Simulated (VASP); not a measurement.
# CsAl3 (I4/mmm) in VASP: single point with PBEsol

Aim: the single point of CsAl3 with PBEsol.

Everything below comes from runs of VASP 6.6.1. Logs are shortened: lines on timing, memory, paths and dates and some standing lists are left out, and cuts for length are marked.

### 1 The cell of the first run

Symmetry: I4/mmm, No. 139, tetragonal system. The conventional cell has a = 4.629 Å, b = 4.629 Å, c = 8.421 Å, α = 90.00°, β = 90.00°, γ = 90.00°. Within 4.3 Å of Cs (site symmetry 4/mmm) lie 14 Al at 3.13 to 4.21 Å. Within 4.3 Å of Al (site symmetry -4m2) lie 4 Cs at 3.13 Å and 10 Al at 3.13 to 4.21 Å. Al (site symmetry 4/mmm) has 8 Al at 3.13 Å and 6 Cs at 3.27 to 4.21 Å within 4.3 Å.

### 2 Single point, PBEsol (Na replaced by Cs, lengths x 1.088, strained)

The input, INCAR:

```
SYSTEM = CsAl3
ALGO = Normal ; EDIFF = 1E-6
ENCUT = 520 ; GGA = PS
ISIF = 2 ; ISMEAR = 0
LASPH = .TRUE. ; LCHARG = .FALSE.
LREAL = .FALSE. ; LWAVE = .FALSE.
NBANDS = 17 ; NELM = 100
PREC = Accurate ; SIGMA = 0.1
```

The input, KPOINTS:

```
k-points
0
G
  6 6 6
  0 0 0
```

The input, POSCAR:

```
CsAl3
1.0
   -2.3143048695      2.3143048695      4.2105049627
    2.3143048695     -2.3143048695      4.2105049627
    2.3143048695      2.3143048695     -4.2105049627
Cs Al
1 3
Direct
    0.0000000000      0.0000000000      0.0000000000
    0.7500000000      0.2500000000      0.5000000000
    0.2500000000      0.7500000000      0.5000000000
    0.5000000000      0.5000000000      0.0000000000
```

Potentials or basis: VASP PAW PBE potentials, release 64 (Cs_sv, Al).

On the command line:

```bash
$ cat potpaw_PBE.64/Cs_sv/POTCAR potpaw_PBE.64/Al/POTCAR > POTCAR
$ mpirun -np 1 vasp_std > vasp.out
```

OUTCAR:

```text
SYSTEM = CsAl3
   EDIFF = 1E-6
   ENCUT = 520
   GGA = PS
   ISIF = 2
   ISMEAR = 0
   LASPH = .TRUE.
   LREAL = .FALSE.
   NELM = 100
   PREC = Accurate

 ion  position               nearest neighbor table
   1  0.000  0.000  0.000-   2 3.13   3 3.13   2 3.13   3 3.13   2 3.13   3 3.13   2 3.13   3 3.13

   2  0.750  0.250  0.500-   4 3.13   1 3.13   1 3.13   4 3.13   1 3.13   4 3.13   4 3.13   1 3.13
                             3 3.27   3 3.27   3 3.27   3 3.27
   3  0.250  0.750  0.500-   1 3.13   4 3.13   1 3.13   4 3.13   1 3.13   4 3.13   1 3.13   4 3.13
                             2 3.27   2 3.27   2 3.27   2 3.27
   4  0.500  0.500  0.000-   3 3.13   2 3.13   2 3.13   3 3.13   2 3.13   3 3.13   3 3.13   2 3.13

  LATTYP: Found a body centered tetragonal cell.
 ALAT       =     4.6286097390
 C/A-ratio  =     1.8193389377

  Lattice vectors:

 A1 = (  -2.3143048695,   2.3143048695,   4.2105049627)
 A2 = (   2.3143048695,  -2.3143048695,   4.2105049627)
 A3 = (   2.3143048695,   2.3143048695,  -4.2105049627)

Analysis of symmetry for initial positions (statically):
=====================================================================
 Subroutine PRICEL returns:
 Original cell was already a primitive cell.

 Routine SETGRP: Setting up the symmetry group for a
 body centered tetragonal supercell.

 Subroutine GETGRP returns: Found 16 space group operations
 (whereof 16 operations were pure point group operations)
 out of a pool of 16 trial point group operations.

The static configuration has the point symmetry D_4h.

Analysis of symmetry for dynamics (positions and initial velocities):
=====================================================================
 Subroutine PRICEL returns:
 Original cell was already a primitive cell.

 Routine SETGRP: Setting up the symmetry group for a
 body centered tetragonal supercell.

 Subroutine GETGRP returns: Found 16 space group operations
 (whereof 16 operations were pure point group operations)
 out of a pool of 16 trial point group operations.

The dynamic configuration has the point symmetry D_4h.

 Subroutine INISYM returns: Found 16 space group operations
 (whereof 16 operations are pure point group operations),
 and found     1 'primitive' translations

----------------------------------------------------------------------------------------

                                     Primitive cell

  volume of cell :      90.2060

  direct lattice vectors                    reciprocal lattice vectors
    -2.314304869  2.314304869  4.210504963     0.000000000  0.216047595  0.118750602
     2.314304869 -2.314304869  4.210504963     0.216047595  0.000000000  0.118750602
     2.314304869  2.314304869 -4.210504963     0.216047595  0.216047595  0.000000000

  length of vectors
     5.332950975  5.332950975  5.332950975     0.246532490  0.246532490  0.305537438

  position of ions in fractional coordinates (direct lattice)
     0.000000000  0.000000000  0.000000000
     0.750000000  0.250000000  0.500000000
     0.250000000  0.750000000  0.500000000
     0.500000000  0.500000000  0.000000000

  ion indices of the primitive-cell ions
   primitive index   ion index
                 1           1
                 2           2
                 3           3
                 4           4

----------------------------------------------------------------------------------------

 KPOINTS: k-points

Automatic generation of k-mesh.
 Grid dimensions read from file:
 generate k-points for:    6    6    6

 Generating k-lattice:

  Cartesian coordinates                     Fractional coordinates (reciprocal lattice)
     0.000000000  0.036007932  0.019791767     0.166666667  0.000000000  0.000000000
     0.036007932  0.000000000  0.019791767     0.000000000  0.166666667  0.000000000
     0.036007932  0.036007932  0.000000000     0.000000000  0.000000000  0.166666667

  Length of vectors
     0.041088748  0.041088748  0.050922906

  Shift w.r.t. Gamma in fractional coordinates (k-lattice)
     0.000000000  0.000000000  0.000000000

 Subroutine IBZKPT returns following result:
 ===========================================

 Found     30 irreducible k-points:

 Following reciprocal coordinates:
            Coordinates               Weight
  0.000000  0.000000  0.000000      1.000000
  0.166667  0.000000 -0.000000      8.000000
  0.333333  0.000000 -0.000000      8.000000
  0.500000  0.000000 -0.000000      4.000000
  0.166667  0.166667 -0.000000      8.000000
  0.333333  0.166667 -0.000000     16.000000
[... 16 lines left out ...]
 -0.333333 -0.333333  0.166667      8.000000
 -0.166667 -0.333333  0.166667      8.000000
 [... further k-points ...]
   k-points           NKPTS =     30   k-points in BZ     NKDIM =     30   number of bands    NBANDS=     17
   number of dos      NEDOS =    301   number of ions     NIONS =      4
   total plane-waves  NPLWV =  64000
   dimension x,y,z NGX =    40 NGY =   40 NGZ =   40
   dimension x,y,z NGXF=    80 NGYF=   80 NGZF=   80
   ions per type =               1   3
   NGX,Y,Z   is equivalent  to a cutoff of  12.47, 12.47, 12.47 a.u.
   NGXF,Y,Z  is equivalent  to a cutoff of  24.94, 24.94, 24.94 a.u.
 SYSTEM =  CsAl3
   PREC   = accura    normal or accurate (medium, high low for compatibility)
   ISTART =      0    job   : 0-new  1-cont  2-samecut
   ICHARG =      2    charge: 1-file 2-atom 10-const
   ISPIN  =      1    spin polarized calculation?
   LNONCOLLINEAR =      F non collinear calculations
   LSORBIT =      F    spin-orbit coupling
   LASPH  =      T    aspherical Exc in radial PAW
   ENCUT  =  520.0 eV  38.22 Ry    6.18 a.u.   9.92  9.92  9.92*2*pi/ulx,y,z
   NELM   =    100;   NELMIN=  2; NELMDL= -5     # of ELM steps
   EDIFF  = 0.1E-05   stopping-criterion for ELM
   LREAL  =      F    real-space projection
   EDIFFG = 0.1E-04   stopping-criterion for IOM
   NSW    =      0    number of steps for IOM
   IBRION =     -1    ionic relax: 0-MD 1-quasi-New 2-CG
   NFREE  =      0    steps in history (QN), initial steepest desc. (CG)
   ISIF   =      2    stress and relaxation
   ISYM   =      2    0-nonsym 1-usesym 2-fastsym
   POTIM  = 0.5000    time-step for ionic-motion
   TEBEG  =    0.0;   TEEND  =   0.0 temperature during run
   PSTRESS=    0.0 pullay stress
   NELECT =      18.0000    total number of electrons
   NUPDOWN=      -1.0000    fix difference up-down
   EMIN   =  10.00;   EMAX   =-10.00  energy-range for DOS
   EFERMI =   0.00;   METHOD = LEGACY
   ISMEAR =     0;   SIGMA  =   0.10  broadening in eV -4-tet -1-fermi 0-gaus
   EFERMI_NEDOS =   21; number of points for ismear=-14 and -15
   IALGO  =     38    algorithm
   IMIX   =      4    mixing-type and parameters
     AMIX     =   0.40;   BMIX     =  1.00
     AMIX_MAG =   1.60;   BMIX_MAG =  1.00
  volume/ion in A,a.u.               =      22.55       152.18
  Fermi-wavevector in a.u.,A,eV,Ry     =   0.956652  1.807810 12.451816  0.915183
  Thomas-Fermi vector in A             =   2.085599
   LORBIT       =      0    0 simple, 1 ext, 2 COOP (PROOUT), +10 PAW based schemes
   GGA     = PS    functional components
   LHFCALC =     F    Hartree Fock is set to
   AEXX    =    0.0000 exact exchange contribution
   IVDW    =     0    specifies the selected vdW correction
   LEPSILON=     F    determine dielectric tensor
   LRPA    =     F    only Hartree local field effects (RPA)
 non-spin polarized calculation
 Gauss-broadening in eV      SIGMA  =   0.10
  energy-cutoff  :      520.00
  volume of cell :       90.21
 maximum number of plane-waves:      2450
   NGX = 19   NGY = 19   NGZ = 19

 number of electron      17.9999999 magnetization

 Free energy of the ion-electron system (eV)
  ---------------------------------------------------
  ext. energy  EPLUGINS =         0.00000000
  ---------------------------------------------------
  free energy    TOTEN  =       -10.25046942 eV

  energy without entropy =      -10.23513039  energy(sigma->0) =      -10.24279991

 E-fermi :   5.6221     XC(G=0):  -9.8758

 val. band max:        5.6148209574   @ k =   0.1667   0.1667   0.1667
 cond. band min:       5.6743836524   @ k =   0.1667   0.0000  -0.0000
 fundamental gap:      0.0595626950
 Fermi energy:         5.6221158188

 k-point     1 :       0.0000    0.0000    0.0000
  band No.  band energies     occupation
      1     -16.4048      2.00000
      2      -3.7412      2.00000
      3      -3.4654      2.00000
      4      -3.4654      2.00000
      5      -2.0842      2.00000
      6       4.2169      2.00000
[... 9 lines left out ...]
     16      11.2531      0.00000
     17      12.8383      0.00000

 k-point     2 :       0.1667    0.0000   -0.0000
  band No.  band energies     occupation
      1     -16.3905      2.00000
      2      -4.0342      2.00000
      3      -3.7156      2.00000
      4      -3.4600      2.00000
      5      -1.3920      2.00000
      6       2.6331      2.00000
[... 9 lines left out ...]
     16      10.7123      0.00000
     17      11.6896      0.00000

 k-point     3 :       0.3333    0.0000   -0.0000
  band No.  band energies     occupation
      1     -16.3615      2.00000
      2      -4.5752      2.00000
      3      -3.8376      2.00000
      4      -3.4483      2.00000
      5      -0.3893      2.00000
      6       1.6506      2.00000
[... 9 lines left out ...]
     16      10.9675      0.00000
     17      12.4659      0.00000

 k-point     4 :       0.5000    0.0000   -0.0000
  band No.  band energies     occupation
      1     -16.3469      2.00000
      2      -4.7814      2.00000
      3      -3.8869      2.00000
      4      -3.4420      2.00000
      5      -0.0075      2.00000
      6       1.5064      2.00000
[... 9 lines left out ...]
     16       9.9480      0.00000
     17      13.7417      0.00000

 k-point     5 :       0.1667    0.1667   -0.0000
  band No.  band energies     occupation
      1     -16.3739      2.00000
      2      -4.2815      2.00000
      3      -3.7077      2.00000
      4      -3.7035      2.00000
      5      -0.6985      2.00000
      6       2.4532      2.00000
[... 9 lines left out ...]
     16      11.0523      0.00000
     17      11.5093      0.00000

 k-point     6 :       0.3333    0.1667   -0.0000
  band No.  band energies     occupation
      1     -16.3477      2.00000
      2      -4.5594      2.00000
      3      -3.9203      2.00000
      4      -3.7095      2.00000
      5       0.1716      2.00000
      6       1.5232      2.00000
[... 9 lines left out ...]
     16      10.9987      0.00000
     17      11.6075      0.00000

 k-point     7 :       0.5000    0.1667    0.0000
  band No.  band energies     occupation
      1     -16.3382      2.00000
      2      -4.6657      2.00000
      3      -3.9208      2.00000
      4      -3.6936      2.00000
      5       0.3994      2.00000
      6       1.2462      2.00000
[... 9 lines left out ...]
     16      11.0551      0.00000
     17      12.4273      0.00000

 k-point     8 :      -0.3333    0.1667    0.0000
  band No.  band energies     occupation
      1     -16.3550      2.00000
      2      -4.4459      2.00000
      3      -3.8324      2.00000
      4      -3.6767      2.00000
      5      -0.2179      2.00000
      6       1.6296      2.00000
[... 9 lines left out ...]
     16      10.8868      0.00000
     17      11.6543      0.00000
[... 203 lines left out ...]
      1     -16.3469      2.00000
      2      -4.6802      2.00000
      3      -4.0537      2.00000
      4      -3.4423      2.00000
      5       0.3779      2.00000
      6       1.3199      2.00000
[... 9 lines left out ...]
     16      11.7452      0.00000
     17      11.9065      0.00000

 k-point    20 :       0.5000    0.5000    0.1667
  band No.  band energies     occupation
      1     -16.3248      2.00000
      2      -4.3215      2.00000
      3      -4.1688      2.00000
      4      -4.0911      2.00000
      5       0.7736      2.00000
      6       1.0430      2.00000
[... 9 lines left out ...]
     16      11.4180      0.00000
     17      11.8718      0.00000

 k-point    21 :      -0.3333    0.5000    0.1667
  band No.  band energies     occupation
      1     -16.3405      2.00000
      2      -4.4880      2.00000
      3      -4.2163      2.00000
      4      -3.7607      2.00000
      5       0.9249      2.00000
      6       1.2826      2.00000
[... 9 lines left out ...]
     16      11.4511      0.00000
     17      12.0064      0.00000

 k-point    22 :      -0.1667    0.5000    0.1667
  band No.  band energies     occupation
      1     -16.3519      2.00000
      2      -4.6413      2.00000
      3      -4.0730      2.00000
      4      -3.4929      2.00000
      5       0.2837      2.00000
      6       1.5441      2.00000
[... 9 lines left out ...]
     16      10.8403      0.00000
     17      12.2196      0.00000

 k-point    23 :      -0.3333   -0.3333    0.1667
  band No.  band energies     occupation
      1     -16.3595      2.00000
      2      -4.5515      2.00000
      3      -3.8307      2.00000
      4      -3.8049      2.00000
      5       0.1986      2.00000
      6       1.6335      2.00000
[... 9 lines left out ...]
     16      10.4349      0.00000
     17      10.4990      0.00000

 k-point    24 :      -0.1667   -0.3333    0.1667
  band No.  band energies     occupation
      1     -16.3761      2.00000
      2      -4.4515      2.00000
      3      -3.7781      2.00000
      4      -3.5266      2.00000
      5      -0.5789      2.00000
      6       2.0201      2.00000
[... 9 lines left out ...]
     16      10.5964      0.00000
     17      10.7481      0.00000

 [... further k-points ...]
[... 5 lines left out ...]
  --------------------------------------------------------------------------------------
  -------------------------------------------------------------------------------------
  Total        4.3685088      4.3685088     -0.1417625      0.0000000     -0.0000000      0.0000000
  in kB       77.5904881     77.5904881     -2.5178893      0.0000000     -0.0000000      0.0000000
  external PRESSURE =      50.8876956 kB  Pullay stress =       0.0000000 kB

 VOLUME and BASIS-vectors are now :
 -----------------------------------------------------------------------------
  energy-cutoff  :      520.00
  volume of cell :       90.21
      direct lattice vectors                 reciprocal lattice vectors
    -2.314304869  2.314304869  4.210504963     0.000000000  0.216047595  0.118750602
     2.314304869 -2.314304869  4.210504963     0.216047595  0.000000000  0.118750602
     2.314304869  2.314304869 -4.210504963     0.216047595  0.216047595  0.000000000

 POSITION                                       TOTAL-FORCE (eV/Angst)
 -----------------------------------------------------------------------------------
      0.00000      0.00000      0.00000        -0.000000     -0.000000      0.000000
      0.00000      2.31430      2.10525         0.000000     -0.000000     -0.000000
      2.31430      0.00000      2.10525        -0.000000      0.000000     -0.000000
      0.00000      0.00000      4.21050        -0.000000     -0.000000      0.000000
 -----------------------------------------------------------------------------------
    total drift:                               -0.000000     -0.000000      0.000000

  FREE ENERGIE OF THE ION-ELECTRON SYSTEM (eV)
  ---------------------------------------------------
  free  energy   TOTEN  =       -10.2504694250 eV

  energy  without entropy=      -10.2351303898  energy(sigma->0) =      -10.24279991
```

Run time: 51 s. Hardware: 1 thread of Intel Xeon Platinum 8259CL at 2.50GHz (Skylake/Cascade Lake), shared host; peak memory 0.25 GiB.

What came out:

| Property | Result |
| --- | --- |
| Free energy | -10.2505 eV |
| Pressure | 5.1 GPa |
| Band gap on the k mesh | zero (bands 9 and 10 overlap by 1.52 eV) |

Stress tensor (GPa, compression positive):
```
 7.76  0.00  0.00
 0.00  7.76  0.00
 0.00  0.00 -0.25
```

Levels at points of the mesh, in eV from the Fermi level:
| k point | band 5 | band 6 | band 7 | band 8 | band 9 | band 10 | band 11 | band 12 | band 13 | band 14 |
| --- | --- | --- | --- | --- | --- | --- | --- | --- | --- | --- |
| (0.00, 0.00, 0.00) | -7.71 | -1.41 | -1.41 | -1.33 | -1.15 | -1.02 | -0.89 | 1.47 | 1.47 | 2.93 |
| (0.50, 0.00, 0.00) | -5.63 | -4.12 | -2.21 | -1.62 | -1.23 | 1.44 | 1.59 | 2.01 | 2.37 | 3.88 |
| (0.50, 0.50, 0.00) | -5.49 | -4.65 | -2.84 | -1.94 | 0.07 | 0.30 | 0.57 | 3.72 | 5.01 | 5.13 |
| (0.50, 0.50, 0.50) | -5.57 | -4.14 | -3.12 | -0.30 | -0.30 | 2.02 | 3.27 | 3.27 | 3.85 | 4.24 |

Caveat: the cell differs from its parent crystal (Na replaced by Cs, lengths x 1.088, strained); the stress differs along the axes, from -0 to 8 GPa; the PAW data sets were made with another functional, which shifts forces and pressure a little; spin-orbit coupling is left out, which moves the levels of the heavy elements.

The gap in the log of VASP goes by the Fermi energy; the results here count the filled bands.